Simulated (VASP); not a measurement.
# LaBiO4 (Cmmm) in VASP: single point with PBE

Aim: the single point of LaBiO4 with PBE.

All numbers are computed with VASP 6.6.1; they aren't measurements. Logs are shortened: lines on timing, memory, paths and dates and some standing lists are left out, and cuts for length are marked.

**1. The cell of the first run**

Symmetry: Cmmm, No. 65, orthorhombic system. The conventional cell has a = 7.326 Å, b = 7.689 Å, c = 3.530 Å, α = 90.00°, β = 90.00°, γ = 90.00°. La (site symmetry mmm) has 6 O at 2.37 to 2.47 Å within 3.1 Å. Within 2.8 Å of Bi (site symmetry mmm) lie 6 O at 2.08 to 2.24 Å. O (site symmetry m2m) has 2 Bi at 2.24 Å and 1 La at 2.47 Å and 1 O at 2.75 Å within 3.0 Å. Within 2.8 Å of O (site symmetry 2mm) lie 1 Bi at 2.08 Å and 2 La at 2.37 Å.

**2. Single point, PBE**

Input file INCAR:

```
SYSTEM = LaBiO4
  PREC = Accurate
  ENCUT = 520
  EDIFF = 1E-7
  ISMEAR = 0
  SIGMA = 0.1
  LREAL = .FALSE.
  LASPH = .TRUE.
  NELM = 100
  ALGO = Normal
  ISIF = 2
  LWAVE = .FALSE.
  LCHARG = .FALSE.
  GGA = PE
  NBANDS = 34
```

Input file KPOINTS:

```
Automatic mesh
0
G
  8 8 10
  0 0 0
```

Input file POSCAR:

```
LaBiO4
1.0
    3.6629224574     -3.8446922699      0.0000000000
    3.6629224574      3.8446922699      0.0000000000
    0.0000000000      0.0000000000      3.5295741950
La Bi O
1 1 4
Direct
    0.0000000000      0.0000000000      0.0000000000
    0.5000000000      0.5000000000      0.5000000000
    0.6789115012      0.3210884988      0.0000000000
    0.3210884988      0.6789115012      0.0000000000
    0.2159110937      0.2159110937      0.5000000000
    0.7840889063      0.7840889063      0.5000000000
```

Potentials or basis: VASP PAW PBE potentials, release 64 (La, Bi_d, O).

Run with:

```console
$ cat potpaw_PBE.64/La/POTCAR potpaw_PBE.64/Bi_d/POTCAR potpaw_PBE.64/O/POTCAR > POTCAR
$ mpirun -np 1 vasp_std > vasp.out
```

OUTCAR:

```text
SYSTEM = LaBiO4
   PREC = Accurate
   ENCUT = 520
   EDIFF = 1E-7
   ISMEAR = 0
   LREAL = .FALSE.
   LASPH = .TRUE.
   NELM = 100
   ISIF = 2
   GGA = PE

 ion  position               nearest neighbor table
   1  0.000  0.000  0.000-   5 2.37   6 2.37   5 2.37   6 2.37   3 2.47   4 2.47
   2  0.500  0.500  0.500-   5 2.08   6 2.08   3 2.24   4 2.24   3 2.24   4 2.24
   3  0.679  0.321  0.000-   2 2.24   2 2.24   1 2.47
   4  0.321  0.679  0.000-   2 2.24   2 2.24   1 2.47
   5  0.216  0.216  0.500-   2 2.08   1 2.37   1 2.37
   6  0.784  0.784  0.500-   2 2.08   1 2.37   1 2.37

  LATTYP: Found a base centered orthorhombic cell.
 ALAT       =     7.3258449148
 B/A-ratio  =     1.0496242589
 C/A-ratio  =     0.4817975587

  Lattice vectors:

 A1 = (   3.6629224574,  -3.8446922699,   0.0000000000)
 A2 = (   3.6629224574,   3.8446922699,   0.0000000000)
 A3 = (   0.0000000000,   0.0000000000,   3.5295741950)

Analysis of symmetry for initial positions (statically):
=====================================================================
 Subroutine PRICEL returns:
 Original cell was already a primitive cell.

 Routine SETGRP: Setting up the symmetry group for a
 base centered orthorhombic supercell.

 Subroutine GETGRP returns: Found  8 space group operations
 (whereof  8 operations were pure point group operations)
 out of a pool of  8 trial point group operations.

The static configuration has the point symmetry D_2h.

Analysis of symmetry for dynamics (positions and initial velocities):
=====================================================================
 Subroutine PRICEL returns:
 Original cell was already a primitive cell.

 Routine SETGRP: Setting up the symmetry group for a
 base centered orthorhombic supercell.

 Subroutine GETGRP returns: Found  8 space group operations
 (whereof  8 operations were pure point group operations)
 out of a pool of  8 trial point group operations.

The dynamic configuration has the point symmetry D_2h.

 Subroutine INISYM returns: Found  8 space group operations
 (whereof  8 operations are pure point group operations),
 and found     1 'primitive' translations

----------------------------------------------------------------------------------------

                                     Primitive cell

  volume of cell :      99.4126

  direct lattice vectors                    reciprocal lattice vectors
     3.662922457 -3.844692270  0.000000000     0.136503026 -0.130049420  0.000000000
     3.662922457  3.844692270  0.000000000     0.136503026  0.130049420  0.000000000
     0.000000000  0.000000000  3.529574195     0.000000000  0.000000000  0.283320294

  length of vectors
     5.310241010  5.310241010  3.529574195     0.188536277  0.188536277  0.283320294

  position of ions in fractional coordinates (direct lattice)
     0.000000000  0.000000000  0.000000000
     0.500000000  0.500000000  0.500000000
     0.678911501  0.321088499  0.000000000
     0.321088499  0.678911501  0.000000000
     0.215911094  0.215911094  0.500000000
     0.784088906  0.784088906  0.500000000

  ion indices of the primitive-cell ions
   primitive index   ion index
                 1           1
                 2           2
                 3           3
                 4           4
                 5           5
                 6           6

----------------------------------------------------------------------------------------

 KPOINTS: Automatic mesh

Automatic generation of k-mesh.
 Grid dimensions read from file:
 generate k-points for:    8    8   10

 Generating k-lattice:

  Cartesian coordinates                     Fractional coordinates (reciprocal lattice)
     0.017062878 -0.016256178  0.000000000     0.125000000  0.000000000  0.000000000
     0.017062878  0.016256178  0.000000000     0.000000000  0.125000000  0.000000000
     0.000000000  0.000000000  0.028332029     0.000000000  0.000000000  0.100000000

  Length of vectors
     0.023567035  0.023567035  0.028332029

  Shift w.r.t. Gamma in fractional coordinates (k-lattice)
     0.000000000  0.000000000  0.000000000

 Subroutine IBZKPT returns following result:
 ===========================================

 Found    126 irreducible k-points:

 Following reciprocal coordinates:
            Coordinates               Weight
  0.000000  0.000000  0.000000      1.000000
  0.125000  0.000000  0.000000      4.000000
  0.250000  0.000000  0.000000      4.000000
  0.375000  0.000000  0.000000      4.000000
  0.500000  0.000000  0.000000      2.000000
  0.125000  0.125000  0.000000      2.000000
[... 16 lines left out ...]
  0.125000  0.000000  0.100000      8.000000
  0.250000  0.000000  0.100000      8.000000
 [... further k-points ...]
   k-points           NKPTS =    126   k-points in BZ     NKDIM =    126   number of bands    NBANDS=     34
   number of dos      NEDOS =    301   number of ions     NIONS =      6
   total plane-waves  NPLWV =  44800
   dimension x,y,z NGX =    40 NGY =   40 NGZ =   28
   dimension x,y,z NGXF=    80 NGYF=   80 NGZF=   56
   ions per type =               1   1   4
   NGX,Y,Z   is equivalent  to a cutoff of  12.52, 12.52, 13.19 a.u.
   NGXF,Y,Z  is equivalent  to a cutoff of  25.05, 25.05, 26.38 a.u.
 SYSTEM =  LaBiO4
   PREC   = accura    normal or accurate (medium, high low for compatibility)
   ISTART =      0    job   : 0-new  1-cont  2-samecut
   ICHARG =      2    charge: 1-file 2-atom 10-const
   ISPIN  =      1    spin polarized calculation?
   LNONCOLLINEAR =      F non collinear calculations
   LSORBIT =      F    spin-orbit coupling
   LASPH  =      T    aspherical Exc in radial PAW
   ENCUT  =  520.0 eV  38.22 Ry    6.18 a.u.   9.87  9.87  6.56*2*pi/ulx,y,z
   NELM   =    100;   NELMIN=  2; NELMDL= -5     # of ELM steps
   EDIFF  = 0.1E-06   stopping-criterion for ELM
   LREAL  =      F    real-space projection
   EDIFFG = 0.1E-05   stopping-criterion for IOM
   NSW    =      0    number of steps for IOM
   IBRION =     -1    ionic relax: 0-MD 1-quasi-New 2-CG
   NFREE  =      0    steps in history (QN), initial steepest desc. (CG)
   ISIF   =      2    stress and relaxation
   ISYM   =      2    0-nonsym 1-usesym 2-fastsym
   POTIM  = 0.5000    time-step for ionic-motion
   TEBEG  =    0.0;   TEEND  =   0.0 temperature during run
   PSTRESS=    0.0 pullay stress
   NELECT =      50.0000    total number of electrons
   NUPDOWN=      -1.0000    fix difference up-down
   EMIN   =  10.00;   EMAX   =-10.00  energy-range for DOS
   EFERMI =   0.00;   METHOD = LEGACY
   ISMEAR =     0;   SIGMA  =   0.10  broadening in eV -4-tet -1-fermi 0-gaus
   EFERMI_NEDOS =   21; number of points for ismear=-14 and -15
   IALGO  =     38    algorithm
   IMIX   =      4    mixing-type and parameters
     AMIX     =   0.40;   BMIX     =  1.00
     AMIX_MAG =   1.60;   BMIX_MAG =  1.00
  volume/ion in A,a.u.               =      16.57       111.81
  Fermi-wavevector in a.u.,A,eV,Ry     =   1.301920  2.460272 23.061816  1.694996
  Thomas-Fermi vector in A             =   2.433022
   LORBIT       =      0    0 simple, 1 ext, 2 COOP (PROOUT), +10 PAW based schemes
   GGA     = PE    functional components
   LHFCALC =     F    Hartree Fock is set to
   AEXX    =    0.0000 exact exchange contribution
   IVDW    =     0    specifies the selected vdW correction
   LEPSILON=     F    determine dielectric tensor
   LRPA    =     F    only Hartree local field effects (RPA)
 non-spin polarized calculation
 Gauss-broadening in eV      SIGMA  =   0.10
  energy-cutoff  :      520.00
  volume of cell :       99.41
 maximum number of plane-waves:      2704
   NGX = 19   NGY = 19   NGZ = 13

 number of electron      50.0000014 magnetization

 Free energy of the ion-electron system (eV)
  ---------------------------------------------------
  ext. energy  EPLUGINS =         0.00000000
  ---------------------------------------------------
  free energy    TOTEN  =       -39.95245122 eV

  energy without entropy =      -39.95188035  energy(sigma->0) =      -39.95216578

 E-fermi :   4.1136     XC(G=0):  -9.8361

 val. band max:        4.0778110523   @ k =   0.0000   0.0000   0.5000
 cond. band min:       4.2016269737   @ k =   0.5000   0.5000   0.0000
 fundamental gap:      0.1238159214
 Fermi energy:         4.1136061581

 k-point     1 :       0.0000    0.0000    0.0000
  band No.  band energies     occupation
      1     -25.8412      2.00000
      2     -18.3809      2.00000
      3     -18.0841      2.00000
      4     -18.0214      2.00000
      5     -17.9618      2.00000
      6     -17.8332      2.00000
[... 26 lines left out ...]
     33       9.7017      0.00000
     34       9.7821      0.00000

 k-point     2 :       0.1250    0.0000    0.0000
  band No.  band energies     occupation
      1     -25.8410      2.00000
      2     -18.3824      2.00000
      3     -18.0842      2.00000
      4     -18.0214      2.00000
      5     -17.9617      2.00000
      6     -17.8332      2.00000
[... 26 lines left out ...]
     33       9.7001      0.00000
     34       9.7382      0.00000

 k-point     3 :       0.2500    0.0000    0.0000
  band No.  band energies     occupation
      1     -25.8404      2.00000
      2     -18.3862      2.00000
      3     -18.0844      2.00000
      4     -18.0215      2.00000
      5     -17.9614      2.00000
      6     -17.8333      2.00000
[... 26 lines left out ...]
     33       9.6431      0.00000
     34       9.8322      0.00000

 k-point     4 :       0.3750    0.0000    0.0000
  band No.  band energies     occupation
      1     -25.8398      2.00000
      2     -18.3900      2.00000
      3     -18.0846      2.00000
      4     -18.0215      2.00000
      5     -17.9611      2.00000
      6     -17.8333      2.00000
[... 26 lines left out ...]
     33       9.6068      0.00000
     34       9.8432      0.00000

 k-point     5 :       0.5000    0.0000    0.0000
  band No.  band energies     occupation
      1     -25.8395      2.00000
      2     -18.3915      2.00000
      3     -18.0846      2.00000
      4     -18.0215      2.00000
      5     -17.9610      2.00000
      6     -17.8333      2.00000
[... 621 lines left out ...]
 k-point    22 :       0.0000    0.0000    0.1000
  band No.  band energies     occupation
      1     -25.8236      2.00000
      2     -18.3702      2.00000
      3     -18.0719      2.00000
      4     -18.0501      2.00000
      5     -17.9611      2.00000
      6     -17.8375      2.00000
[... 26 lines left out ...]
     33       9.6764      0.00000
     34       9.7039      0.00000

 k-point    23 :       0.1250    0.0000    0.1000
  band No.  band energies     occupation
      1     -25.8234      2.00000
      2     -18.3716      2.00000
      3     -18.0720      2.00000
      4     -18.0501      2.00000
      5     -17.9610      2.00000
      6     -17.8376      2.00000
[... 26 lines left out ...]
     33       9.6687      0.00000
     34       9.6870      0.00000

 k-point    24 :       0.2500    0.0000    0.1000
  band No.  band energies     occupation
      1     -25.8228      2.00000
      2     -18.3750      2.00000
      3     -18.0721      2.00000
      4     -18.0500      2.00000
      5     -17.9607      2.00000
      6     -17.8376      2.00000
[... 26 lines left out ...]
     33       9.6264      0.00000
     34       9.7072      0.00000

 [... further k-points ...]
[... 5 lines left out ...]
  --------------------------------------------------------------------------------------
  -------------------------------------------------------------------------------------
  Total        0.0842769     -0.0262519      0.0302514     -0.0000000      0.0000000      0.0000000
  in kB        1.3582426     -0.4230866      0.4875449     -0.0000000      0.0000000      0.0000000
  external PRESSURE =       0.4742336 kB  Pullay stress =       0.0000000 kB

 VOLUME and BASIS-vectors are now :
 -----------------------------------------------------------------------------
  energy-cutoff  :      520.00
  volume of cell :       99.41
      direct lattice vectors                 reciprocal lattice vectors
     3.662922457 -3.844692270  0.000000000     0.136503026 -0.130049420  0.000000000
     3.662922457  3.844692270  0.000000000     0.136503026  0.130049420  0.000000000
     0.000000000  0.000000000  3.529574195     0.000000000  0.000000000  0.283320294

 POSITION                                       TOTAL-FORCE (eV/Angst)
 -----------------------------------------------------------------------------------
      0.00000      0.00000      0.00000         0.000000      0.000000      0.000000
      3.66292      0.00000      1.76479         0.000000      0.000000      0.000000
      3.66292     -1.37572      0.00000         0.000000     -0.049608      0.000000
      3.66292      1.37572      0.00000         0.000000      0.049608     -0.000000
      1.58173      0.00000      1.76479        -0.070549      0.000000      0.000000
      5.74411      0.00000      1.76479         0.070549      0.000000     -0.000000
 -----------------------------------------------------------------------------------
    total drift:                               -0.000000     -0.000000      0.000000

  FREE ENERGIE OF THE ION-ELECTRON SYSTEM (eV)
  ---------------------------------------------------
  free  energy   TOTEN  =       -39.9524512176 eV

  energy  without entropy=      -39.9518803506  energy(sigma->0) =      -39.95216578
```

Wall time 13 min (1 thread of AMD EPYC 7R13, shared host); peak memory 0.5 GiB.

Results:

| Property | Result |
| --- | --- |
| Free energy | -39.9525 eV |
| Pressure | 0.0 GPa |
| Largest force | 0.071 eV/Å |
| Band gap on the k mesh | zero (band 25 reaches 4.08 eV, above the bottom of band 26 at 4.03 eV) |

Forces on the atoms (eV/Å):
```
La   0.000  0.000  0.000
Bi   0.000  0.000  0.000
O    0.000 -0.050  0.000
O    0.000  0.050  0.000
O   -0.071  0.000  0.000
O    0.071  0.000  0.000
```

Caveat: spin-orbit coupling is left out, which moves the levels of the heavy elements.
